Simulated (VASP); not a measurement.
# GdSi2Rh2 with LDA + U: from relaxation to properties, part 5 of 9

What structure and properties does LDA + U give GdSi2Rh2, and how near are they to the measured ones? The start is a computed cell from the Materials Project.

VASP 6.6.1; LDA, DFT+U (Gd f 7 eV, Rh d 4 eV), spin-polarised from a ferromagnetic start; plane waves and PAW (Gd, Si, Rh_pv).

Still holding for the runs below: The cell holds one magnetic atom, so no antiferromagnetic order fits into it. Experiment finds antiferromagnetic order in this phase (below 107 K, arxiv:1612.00781), so this ferromagnetic run describes another state. A U on the itinerant d states of such a compound is hard to justify; it moves the bands at the Fermi level and favours large moments.

So far, moment of the cell, from the last line of the log (μB): step 3 (relaxing cell and atoms (LDA + U)) 7.24. The relaxed cell has a = 3.984, c = 9.850 Å (conventional setting).

## 5. Single point with fields (LDA + U) (continued)

Valence density in the ac plane of the conventional cell at fractional y = 0.000, with atoms of Gd and Si and Rh within 0.2 Å of it. It is the smooth field of the valence electrons, not physical close to the nuclei.

Ten even steps from '_' (0 e/Å³) to '@' (12 e/Å³), each cell a mean:
```
%%**::________________..==##
::::____________________..::
____________________________
____________________________
__________::--==--..________
________..==**##**--________
________..--****++::________
__________..::::....________
____________________________
____________________________
____________________________
____________________________
____________________________
____________________________
____________________________
____________________________
__________::--==--..________
________..==**##**--________
________..--****++::________
__________..::::..__________
____________________________
____________________________
++--..__________________::==
@@##--________________..++%%
```
Columns run along a (4.0 Å), rows up along c (9.8 Å), edges of the conventional cell, whose origin can differ from the input's. Atoms in or near the plane, at fractional coordinates: Gd at (0.00, 0.00), Si at (0.00, 0.62), Si at (0.00, 0.38), Rh at (0.50, 0.75), Rh at (0.50, 0.25).

In this run the pressure is -0.04 GPa, small enough to go on.

## 6. Band structure (LDA + U)

Levels along the symmetry lines show where the bands peak and cross; KPOINTS_OPT computes them in the converged potential.

Contents of INCAR:

```
SYSTEM = GdSi2Rh2
PREC = Accurate
ENCUT = 450
EDIFF = 1E-06
NELM = 150
ISMEAR = 1
SIGMA = 0.2
LREAL = .FALSE.
ALGO = Normal
GGA = CA
NBANDS = 46
ISPIN = 2
MAGMOM = 6.936 -0.004 -0.004 0.01 0.01
LDAU = .TRUE.
LDAUTYPE = 2
LDAUL = 3 -1 2
LDAUU = 7 0 4
LDAUJ = 0 0 0
LDAUPRINT = 1
LASPH = .TRUE.
LMAXMIX = 6
AMIX = 0.2
BMIX = 1E-04
AMIX_MAG = 0.8
BMIX_MAG = 1E-04
LORBIT = 11
LWAVE = .FALSE.
LCHARG = .FALSE.
KPAR = 4
```

Contents of POSCAR:

```
GdSi2Rh2
1.0
   -1.9920775100      1.9920775100      4.9248211140
    1.9920775100     -1.9920775100      4.9248211140
    1.9920775100      1.9920775100     -4.9248211140
Gd Si Rh
1 2 2
Direct
    0.0000000000      0.0000000000      0.0000000000
    0.6239707304      0.6239707304      0.0000000000
    0.3760292696      0.3760292696      0.0000000000
    0.7500000000      0.2500000000      0.5000000000
    0.2500000000      0.7500000000      0.5000000000
```

Contents of KPOINTS:

```
Automatic mesh
0
Gamma
7 7 7
0 0 0
```

Contents of KPOINTS_OPT:

```
Line mode
16
Line-mode
Reciprocal
  0.00000000   0.00000000   0.00000000 GAMMA
 -0.50000000   0.50000000   0.00000000 X

 -0.50000000   0.50000000   0.00000000 X
 -0.50000000   0.50000000  -0.08180909 Y

 -0.50000000   0.50000000  -0.08180909 Y
 -0.29090454   0.29090454  -0.29090454 S

 -0.29090454   0.29090454  -0.29090454 S
  0.00000000   0.00000000   0.00000000 GAMMA

  0.00000000   0.00000000   0.00000000 GAMMA
  0.50000000   0.50000000  -0.50000000 Z

  0.50000000   0.50000000  -0.50000000 Z
  0.29090454   0.70909546  -0.70909546 S1

  0.29090454   0.70909546  -0.70909546 S1
  0.00000000   0.50000000  -0.50000000 N

  0.00000000   0.50000000  -0.50000000 N
 -0.25000000   0.75000000  -0.25000000 P

 -0.25000000   0.75000000  -0.25000000 P
  0.08180909   0.91819091  -0.50000000 Y1

  0.08180909   0.91819091  -0.50000000 Y1
  0.50000000   0.50000000  -0.50000000 Z

 -0.50000000   0.50000000   0.00000000 X
 -0.25000000   0.75000000  -0.25000000 P
```

PAW data sets: Gd, Si and Rh_pv (PBE family, release 64).

Started as:

```
> mpirun -np 4 vasp_std
```

Log:

```text
[... set-up lines as in an earlier step ...]
 entering main loop
       N       E                     dE             d eps       ncg     rms          rms(c)
DAV:   1     0.463693803915E+03    0.46369E+03   -0.23701E+04 11866   0.480E+03
DAV:   2     0.887609667828E+01   -0.45482E+03   -0.41491E+03 11582   0.754E+02
DAV:   3    -0.308562493379E+02   -0.39732E+02   -0.38442E+02 11414   0.140E+02
DAV:   4    -0.341304477525E+02   -0.32742E+01   -0.32488E+01 14354   0.250E+01
DAV:   5    -0.342985469158E+02   -0.16810E+00   -0.16799E+00 11802   0.686E+00    0.483E+01
DAV:   6    -0.385808082684E+02   -0.42823E+01   -0.51083E+00 10642   0.934E+01    0.379E+01
DAV:   7    -0.388420074064E+02   -0.26120E+00   -0.15488E+00 12202   0.254E+01    0.363E+01
DAV:   8    -0.388423003817E+02   -0.29298E-03   -0.26752E-01 12262   0.302E+00    0.285E+01
DAV:   9    -0.388389667680E+02    0.33336E-02   -0.97692E-02 12120   0.419E+00    0.147E+01
DAV:  10    -0.388534260634E+02   -0.14459E-01   -0.50876E-02 12108   0.252E+00    0.338E+00
DAV:  11    -0.388527766318E+02    0.64943E-03   -0.67079E-03 12144   0.733E-01    0.182E+00
DAV:  12    -0.388534850371E+02   -0.70841E-03   -0.80088E-04 12550   0.207E-01    0.128E+00
DAV:  13    -0.388537124786E+02   -0.22744E-03   -0.10713E-03 10972   0.426E-01    0.402E-01
DAV:  14    -0.388537728648E+02   -0.60386E-04   -0.21387E-04 13014   0.199E-01    0.111E-01
DAV:  15    -0.388537635847E+02    0.92801E-05   -0.63954E-05 12788   0.775E-02    0.119E-01
DAV:  16    -0.388537800465E+02   -0.16462E-04   -0.14236E-05 13184   0.411E-02    0.485E-02
DAV:  17    -0.388537870749E+02   -0.70284E-05   -0.70293E-06 11116   0.170E-02    0.441E-02
DAV:  18    -0.388537879558E+02   -0.88085E-06   -0.74064E-07  5132   0.973E-03
   1 F= -.38853788E+02 E0= -.38852371E+02  d E =-.425215E-02  mag=     7.2447
 Start KPOINTS_OPT (optional k-point list driver)
k-point batch [1-40\176]
       N       E                     dE             ncg
DAV:   1     0.259844257546E+04   -0.56936E+05    11870
DAV:   2    -0.154380304973E+05   -0.18036E+05    11312
DAV:   3    -0.171620590199E+05   -0.17240E+04    10860
DAV:   4    -0.173060017444E+05   -0.14394E+03    13658
DAV:   5    -0.173279428338E+05   -0.21941E+02    12286
DAV:   6    -0.173289312956E+05   -0.98846E+00    11166
DAV:   7    -0.173289838006E+05   -0.52505E-01    12046
DAV:   8    -0.173289851051E+05   -0.13045E-02    11164
DAV:   9    -0.173289851702E+05   -0.65156E-04    10784
DAV:  10    -0.173289851719E+05   -0.16670E-05     5704
DAV:  11    -0.173289851722E+05   -0.35378E-06     5044
[...]
k-point batch [161-176\176]
       N       E                     dE             ncg
DAV:   1     0.365904113611E+05   -0.28779E+05     4774
DAV:   2     0.293689693008E+05   -0.72214E+04     4568
DAV:   3     0.286750245933E+05   -0.69394E+03     4266
DAV:   4     0.286130177375E+05   -0.62007E+02     5398
DAV:   5     0.286031544396E+05   -0.98633E+01     4912
DAV:   6     0.286026554087E+05   -0.49903E+00     4572
DAV:   7     0.286026357556E+05   -0.19653E-01     4788
DAV:   8     0.286026350056E+05   -0.75001E-03     4494
DAV:   9     0.286026349753E+05   -0.30286E-04     4370
DAV:  10     0.286026349744E+05   -0.86474E-06     2386
```

Wall time 6.4 min (4 MPI ranks of Intel Xeon Platinum 8259CL at 2.50GHz (Skylake/Cascade Lake), shared host); peak memory 2 GiB.

OUTCAR, selected parts (step 6):

```text
   k-points           NKPTS =     40   k-points in BZ     NKDIM =     40   number of bands    NBANDS=     46

   NELECT =      56.0000    total number of electrons

atom =   1  type =  1  l = 3

 onsite density matrix

spin component  1

  0.9902  0.0000  0.0002 -0.0000  0.0000  0.0000 -0.0000
  0.0000  0.9905 -0.0000  0.0000  0.0000  0.0000 -0.0000
  0.0002 -0.0000  0.9908 -0.0000 -0.0000  0.0000  0.0000
 -0.0000  0.0000 -0.0000  0.9911 -0.0000 -0.0000 -0.0000
  0.0000  0.0000 -0.0000 -0.0000  0.9908  0.0000 -0.0002
  0.0000  0.0000  0.0000 -0.0000  0.0000  0.9910 -0.0000
 -0.0000 -0.0000  0.0000 -0.0000 -0.0002 -0.0000  0.9902

spin component  2

  0.0027 -0.0000 -0.0006 -0.0000 -0.0000 -0.0000 -0.0000
 -0.0000  0.0030 -0.0000  0.0000 -0.0000 -0.0000  0.0000
 -0.0006 -0.0000  0.0038 -0.0000  0.0000  0.0000 -0.0000
 -0.0000  0.0000 -0.0000  0.0031 -0.0000  0.0000 -0.0000
 -0.0000 -0.0000  0.0000 -0.0000  0.0038 -0.0000  0.0006
 -0.0000 -0.0000  0.0000  0.0000 -0.0000  0.0045 -0.0000
 -0.0000  0.0000 -0.0000 -0.0000  0.0006 -0.0000  0.0027

 occupancies and eigenvectors

  o =  0.0025  v =  0.0000  0.0000  0.0000  0.0000  0.0000  0.0000  0.0000 -0.9142 -0.0000 -0.4053 -0.0000 -0.0000 -0.0000 -0.0000      0.0000  0.0000  0.0000  0.0000  0.0000  0.0000  0.0000  0.0000  0.0000  0.0000  0.0000  0.0000  0.0000  0.0000
  o =  0.0025  v =  0.0000  0.0000  0.0000  0.0000  0.0000  0.0000  0.0000  0.0000  0.0000 -0.0000  0.0000  0.4053  0.0000 -0.9142      0.0000  0.0000  0.0000  0.0000  0.0000  0.0000  0.0000  0.0000  0.0000  0.0000  0.0000  0.0000  0.0000  0.0000
  o =  0.0030  v =  0.0000  0.0000  0.0000  0.0000  0.0000  0.0000  0.0000  0.0000 -1.0000  0.0000  0.0000  0.0000  0.0000 -0.0000      0.0000  0.0000  0.0000  0.0000  0.0000  0.0000  0.0000  0.0000  0.0000  0.0000  0.0000  0.0000  0.0000  0.0000
  o =  0.0031  v =  0.0000  0.0000  0.0000  0.0000  0.0000  0.0000  0.0000  0.0000  0.0000 -0.0000  1.0000 -0.0000 -0.0000 -0.0000      0.0000  0.0000  0.0000  0.0000  0.0000  0.0000  0.0000  0.0000  0.0000  0.0000  0.0000  0.0000  0.0000  0.0000
  o =  0.0041  v =  0.0000  0.0000  0.0000  0.0000  0.0000  0.0000  0.0000  0.4053 -0.0000 -0.9142 -0.0000 -0.0000 -0.0000 -0.0000      0.0000  0.0000  0.0000  0.0000  0.0000  0.0000  0.0000  0.0000  0.0000  0.0000  0.0000  0.0000  0.0000  0.0000
  o =  0.0041  v =  0.0000  0.0000  0.0000  0.0000  0.0000  0.0000  0.0000  0.0000  0.0000 -0.0000  0.0000  0.9142  0.0000  0.4053      0.0000  0.0000  0.0000  0.0000  0.0000  0.0000  0.0000  0.0000  0.0000  0.0000  0.0000  0.0000  0.0000  0.0000
  o =  0.0045  v =  0.0000  0.0000  0.0000  0.0000  0.0000  0.0000  0.0000  0.0000 -0.0000  0.0000 -0.0000  0.0000 -1.0000  0.0000      0.0000  0.0000  0.0000  0.0000  0.0000  0.0000  0.0000  0.0000  0.0000  0.0000  0.0000  0.0000  0.0000  0.0000
  o =  0.9901  v =  0.0000 -0.0000 -0.0000  0.0000 -0.3189  0.0000 -0.9478  0.0000  0.0000  0.0000  0.0000  0.0000  0.0000  0.0000      0.0000  0.0000  0.0000  0.0000  0.0000  0.0000  0.0000  0.0000  0.0000  0.0000  0.0000  0.0000  0.0000  0.0000
  o =  0.9901  v =  0.9478  0.0000 -0.3189  0.0000  0.0000 -0.0000  0.0000  0.0000  0.0000  0.0000  0.0000  0.0000  0.0000  0.0000      0.0000  0.0000  0.0000  0.0000  0.0000  0.0000  0.0000  0.0000  0.0000  0.0000  0.0000  0.0000  0.0000  0.0000
  o =  0.9905  v =  0.0000 -1.0000  0.0000 -0.0000  0.0000  0.0000  0.0000  0.0000  0.0000  0.0000  0.0000  0.0000  0.0000  0.0000      0.0000  0.0000  0.0000  0.0000  0.0000  0.0000  0.0000  0.0000  0.0000  0.0000  0.0000  0.0000  0.0000  0.0000
  o =  0.9909  v = -0.0000  0.0000 -0.0000 -0.0000  0.9478  0.0000 -0.3189  0.0000  0.0000  0.0000  0.0000  0.0000  0.0000  0.0000      0.0000  0.0000  0.0000  0.0000  0.0000  0.0000  0.0000  0.0000  0.0000  0.0000  0.0000  0.0000  0.0000  0.0000
[...]
0.0000  0.0000  0.0000 -0.0000  0.8243

spin component  2

  0.6354  0.0000 -0.0000 -0.0000  0.0000
  0.0000  0.7878 -0.0000 -0.0000  0.0000
 -0.0000 -0.0000  0.7362  0.0000  0.0000
 -0.0000 -0.0000  0.0000  0.7878  0.0000
  0.0000  0.0000  0.0000  0.0000  0.8238

 occupancies and eigenvectors

  o =  0.6354  v =  0.0000  0.0000  0.0000  0.0000  0.0000  1.0000  0.0000  0.0000  0.0000  0.0000      0.0000  0.0000  0.0000  0.0000  0.0000  0.0000  0.0000  0.0000  0.0000  0.0000
  o =  0.6448  v =  1.0000  0.0000  0.0000  0.0000  0.0000  0.0000  0.0000  0.0000  0.0000  0.0000      0.0000  0.0000  0.0000  0.0000  0.0000  0.0000  0.0000  0.0000  0.0000  0.0000
  o =  0.7324  v =  0.0000 -0.0000  1.0000 -0.0000  0.0000  0.0000  0.0000  0.0000  0.0000  0.0000      0.0000  0.0000  0.0000  0.0000  0.0000  0.0000  0.0000  0.0000  0.0000  0.0000
  o =  0.7362  v =  0.0000  0.0000  0.0000  0.0000  0.0000  0.0000 -0.0000  1.0000  0.0000 -0.0000      0.0000  0.0000  0.0000  0.0000  0.0000  0.0000  0.0000  0.0000  0.0000  0.0000
  o =  0.7878  v =  0.0000  0.0000  0.0000  0.0000  0.0000  0.0000 -0.2407 -0.0000 -0.9706 -0.0000      0.0000  0.0000  0.0000  0.0000  0.0000  0.0000  0.0000  0.0000  0.0000  0.0000
  o =  0.7878  v =  0.0000  0.0000  0.0000  0.0000  0.0000  0.0000  0.9706  0.0000 -0.2407 -0.0000      0.0000  0.0000  0.0000  0.0000  0.0000  0.0000  0.0000  0.0000  0.0000  0.0000
  o =  0.7905  v =  0.0000 -0.6671  0.0000  0.7449  0.0000  0.0000  0.0000  0.0000  0.0000  0.0000      0.0000  0.0000  0.0000  0.0000  0.0000  0.0000  0.0000  0.0000  0.0000  0.0000
  o =  0.7905  v =  0.0000 -0.7449 -0.0000 -0.6671 -0.0000  0.0000  0.0000  0.0000  0.0000  0.0000      0.0000  0.0000  0.0000  0.0000  0.0000  0.0000  0.0000  0.0000  0.0000  0.0000
  o =  0.8238  v =  0.0000  0.0000  0.0000  0.0000  0.0000  0.0000 -0.0000 -0.0000  0.0000 -1.0000      0.0000  0.0000  0.0000  0.0000  0.0000  0.0000  0.0000  0.0000  0.0000  0.0000
  o =  0.8243  v =  0.0000  0.0000 -0.0000 -0.0000  1.0000  0.0000  0.0000  0.0000  0.0000  0.0000      0.0000  0.0000  0.0000  0.0000  0.0000  0.0000  0.0000  0.0000  0.0000  0.0000

 E-fermi :   8.8935

 spin component 1
 k-point     1 :       0.0000    0.0000    0.0000
  band No.  band energies     occupation
    ...
     28       6.8949      1.00000
     29       6.9427      1.00000
     30       7.8804      1.00000
     31       7.8804      1.00000
     32       8.0449      1.00000
     33       8.9895      0.14093
     34      11.3042     -0.00000
     35      11.3042     -0.00000
     36      11.5037     -0.00000
     37      12.8873     -0.00000
    ...

 k-point     2 :       0.1429    0.0000    0.0000
  band No.  band energies     occupation
    ...
     28       6.7379      1.00000
     29       7.0952      1.00000
     30       7.4305      1.00000
     31       7.6635      1.00000
     32       8.1329      1.00000
     33       9.3453     -0.00317
     34      10.1681     -0.00000
     35      10.9273     -0.00000
     36      13.0545      0.00000
     37      13.2517      0.00000
    ...

  Total        0.0007168      0.0007168     -0.0527007      0.0000000      0.0000000      0.0000000
  in kB        0.0146899      0.0146899     -1.0800997      0.0000000      0.0000000      0.0000000
  external PRESSURE =      -0.3502400 kB  Pullay stress =       0.0000000 kB

 POSITION                                       TOTAL-FORCE (eV/Angst)
 -----------------------------------------------------------------------------------
      0.00000      0.00000      0.00000        -0.000000     -0.000000      0.000000
      0.00000      0.00000      6.14589         0.000000      0.000000     -0.009599
      0.00000      0.00000      3.70375         0.000000      0.000000      0.009599
     -0.00000      1.99208      2.46241        -0.000000     -0.000000      0.000000
      1.99208     -0.00000      2.46241        -0.000000     -0.000000      0.000000
 -----------------------------------------------------------------------------------
    total drift:                                0.000000     -0.000000     -0.000000

  FREE ENERGIE OF THE ION-ELECTRON SYSTEM (eV)
  ---------------------------------------------------
  free  energy   TOTEN  =       -38.8537879558 eV

  energy  without entropy=      -38.8495358082  energy(sigma->0) =      -38.85237057

 magnetization (x)
# of ion       s       p       d       f       tot
--------------------------------------------------
    1       -0.002  -0.060   0.093   6.906   6.936
    2       -0.004  -0.000   0.000   0.000  -0.004
    3       -0.004  -0.000   0.000   0.000  -0.004
    4       -0.002   0.001   0.011   0.000   0.010
    5       -0.002   0.001   0.011   0.000   0.010
--------------------------------------------------
tot         -0.014  -0.059   0.116   6.906   6.949

[... 7 parts as in an earlier step ...]

[... 14 further parts left out ...]
```

Spin-orbit coupling is off here; with elements this heavy it splits and shifts levels by tenths of an eV or more.

Numbers from this step:

* SCF cycles: 18
* bands: 46
* Fermi energy: 8.893 eV
* pressure: -0.03502 GPa

Spin up. Electronic bands along the path, in eV, zero at the Fermi level; # counts the bands kept:

```
          point    #18    #19    #20    #21   #22   #23   #24   #25
              Γ  -1.95  -1.01  -1.01  -0.85  0.10  2.41  2.41  2.61
0.53 of the way  -2.50  -2.11  -1.01  -0.87  0.14  0.78  3.91  4.18
              X  -2.42  -2.36  -1.62  -1.62  0.63  0.86  3.55  3.90
0.47 of the way  -2.52  -2.42  -1.58  -1.43  0.63  0.89  3.56  3.90
              Y  -2.83  -2.42  -1.40  -1.02  0.63  1.02  3.58  3.80
0.53 of the way  -3.08  -2.41  -0.81   0.10  0.79  1.98  3.17  3.67
              S  -3.02  -2.82  -0.21   0.19  0.63  2.48  2.79  3.46
0.53 of the way  -2.22  -1.96  -1.46  -0.91  0.36  1.08  2.20  4.52
              Γ  -1.95  -1.01  -1.01  -0.85  0.10  2.41  2.41  2.61
0.53 of the way  -0.93  -0.67  -0.67   0.10  0.38  2.39  3.10  3.10
              Z  -0.31  -0.31  -0.03   0.10  1.19  2.22  3.43  3.43
0.47 of the way  -1.79  -1.39   0.29   0.87  1.78  2.38  2.50  2.94
             S1  -3.02  -2.82  -0.21   0.19  0.63  2.48  2.79  3.46
0.47 of the way  -3.08  -2.95  -0.87  -0.28  1.22  2.54  2.74  3.74
              N  -3.27  -2.42  -1.80  -0.34  1.80  2.33  2.87  3.86
0.53 of the way  -2.66  -2.30  -1.64  -0.66  1.12  1.15  2.74  4.23
              P  -2.37  -2.36  -1.64  -1.64  0.76  0.76  3.02  4.19
0.53 of the way  -2.55  -2.41  -1.59  -1.42  0.67  0.88  3.22  4.15
             Y1  -2.83  -2.42  -1.40  -1.02  0.63  1.02  3.58  3.80
0.47 of the way  -2.73  -2.33   0.57   0.85  1.28  2.08  2.70  2.71
              Z  -0.31  -0.31  -0.03   0.10  1.19  2.22  3.43  3.43
      jump to X  -2.42  -2.36  -1.62  -1.62  0.63  0.86  3.55  3.90
0.53 of the way  -2.41  -2.37  -1.63  -1.63  0.68  0.83  3.20  4.12
              P  -2.37  -2.36  -1.64  -1.64  0.76  0.76  3.02  4.19
```

Of the projections kept (Gd, Si, Rh), the largest for each band there; the rest of the weight can lie on other orbitals:

```
point      #18      #19      #20      #21      #22      #23      #24      #25
    Γ  Rh 1.00  Rh 0.45  Rh 0.45  Gd 0.83  Rh 1.00  Rh 0.48  Rh 0.48  Gd 0.94
    X  Rh 0.99  Rh 1.00  Gd 0.40  Rh 0.56  Rh 0.89  Rh 0.89  Si 0.64  Gd 0.99
    Y  Rh 0.94  Rh 0.99  Rh 0.63  Rh 0.59  Rh 0.89  Rh 0.83  Si 0.56  Gd 0.89
    S  Rh 0.96  Rh 0.99  Rh 0.56  Rh 0.65  Rh 0.61  Gd 0.49  Gd 0.66  Gd 0.83
    Γ  Rh 1.00  Rh 0.45  Rh 0.45  Gd 0.83  Rh 1.00  Rh 0.48  Rh 0.48  Gd 0.94
    Z  Rh 0.64  Rh 0.64  Gd 0.43  Rh 1.00  Rh 0.66  Gd 1.00  Gd 0.70  Gd 0.70
```

Spin down. Electronic bands along the path, in eV, zero at the Fermi level; # counts the bands kept:

```
          point    #11    #12    #13    #14   #15   #16   #17   #18
              Γ  -1.93  -0.79  -0.79  -0.41  0.15  2.08  2.08  3.41
0.53 of the way  -2.48  -1.96  -0.76  -0.72  0.40  0.90  3.47  3.65
              X  -2.39  -2.35  -1.36  -1.35  0.71  0.96  3.01  3.52
0.47 of the way  -2.48  -2.39  -1.34  -1.19  0.71  0.99  3.03  3.52
              Y  -2.78  -2.40  -1.20  -0.80  0.71  1.12  3.10  3.51
0.53 of the way  -3.06  -2.38  -0.65   0.27  0.94  2.14  3.24  3.51
              S  -3.00  -2.79   0.08   0.23  0.73  2.78  3.11  3.50
0.53 of the way  -2.12  -1.91  -1.38  -0.63  0.64  1.33  2.38  3.72
              Γ  -1.93  -0.79  -0.79  -0.41  0.15  2.08  2.08  3.41
0.53 of the way  -0.77  -0.53  -0.53   0.15  0.70  2.82  2.82  3.15
              Z  -0.26  -0.26   0.15   0.24  1.54  2.97  3.42  3.49
0.47 of the way  -1.72  -1.34   0.47   1.00  2.10  2.51  2.61  3.27
             S1  -3.00  -2.79   0.08   0.23  0.73  2.78  3.11  3.50
0.47 of the way  -3.04  -2.92  -0.77   0.02  1.30  2.71  3.07  3.55
              N  -3.27  -2.47  -1.61  -0.03  2.08  2.19  3.25  3.51
0.53 of the way  -2.63  -2.25  -1.44  -0.46  1.26  1.32  2.76  3.60
              P  -2.37  -2.26  -1.37  -1.37  0.85  0.85  2.86  3.60
0.53 of the way  -2.47  -2.39  -1.35  -1.18  0.75  0.98  2.96  3.54
             Y1  -2.78  -2.40  -1.20  -0.80  0.71  1.12  3.10  3.51
0.47 of the way  -2.64  -2.31   0.67   0.91  1.49  2.45  2.86  2.94
              Z  -0.26  -0.26   0.15   0.24  1.54  2.97  3.42  3.49
      jump to X  -2.39  -2.35  -1.36  -1.35  0.71  0.96  3.01  3.52
0.53 of the way  -2.39  -2.36  -1.37  -1.36  0.76  0.92  2.93  3.55
              P  -2.37  -2.26  -1.37  -1.37  0.85  0.85  2.86  3.60
```

Of the projections kept (Gd, Si, Rh), the largest for each band there; the rest of the weight can lie on other orbitals:

```
point      #11      #12      #13      #14      #15      #16      #17      #18
    Γ  Rh 0.81  Rh 0.49  Rh 0.49  Gd 0.81  Rh 1.00  Gd 0.40  Gd 0.40  Gd 0.94
    X  Rh 1.00  Rh 1.00  Rh 0.52  Rh 0.38  Rh 0.88  Rh 0.89  Gd 0.57  Gd 0.93
    Y  Rh 0.95  Rh 1.00  Rh 0.61  Rh 0.57  Rh 0.88  Rh 0.83  Gd 0.58  Gd 0.93
    S  Rh 0.96  Rh 0.99  Rh 0.57  Rh 0.64  Rh 0.60  Gd 0.58  Gd 0.65  Gd 0.92
    Γ  Rh 0.81  Rh 0.49  Rh 0.49  Gd 0.81  Rh 1.00  Gd 0.40  Gd 0.40  Gd 0.94
    Z  Rh 0.63  Rh 0.63  Rh 1.00  Si 0.36  Rh 0.67  Gd 1.00  Gd 0.96  Gd 0.80
```

There is no gap at this level.

(Part 5 of 9 ends here.)

[Lines on the potential files, build, host, timing and source positions are cut from VASP's logs without a mark.]

[Logs are printed without paths, hosts, clocks, repeated set-up lines and the standing remarks that a program may print on its own settings, such as how far it seeks lower states.]

[Hosts, paths, dates, database ids (printed as entryN), source tags and the programs' standing remarks are cut or masked in the printed files.]

[A measured line is paired with the nearest computed mode of its activity, which favours agreement.]

[In band tables of VASP the shares of atoms and orbitals are scaled to a sum of 1 inside the atoms' spheres.]
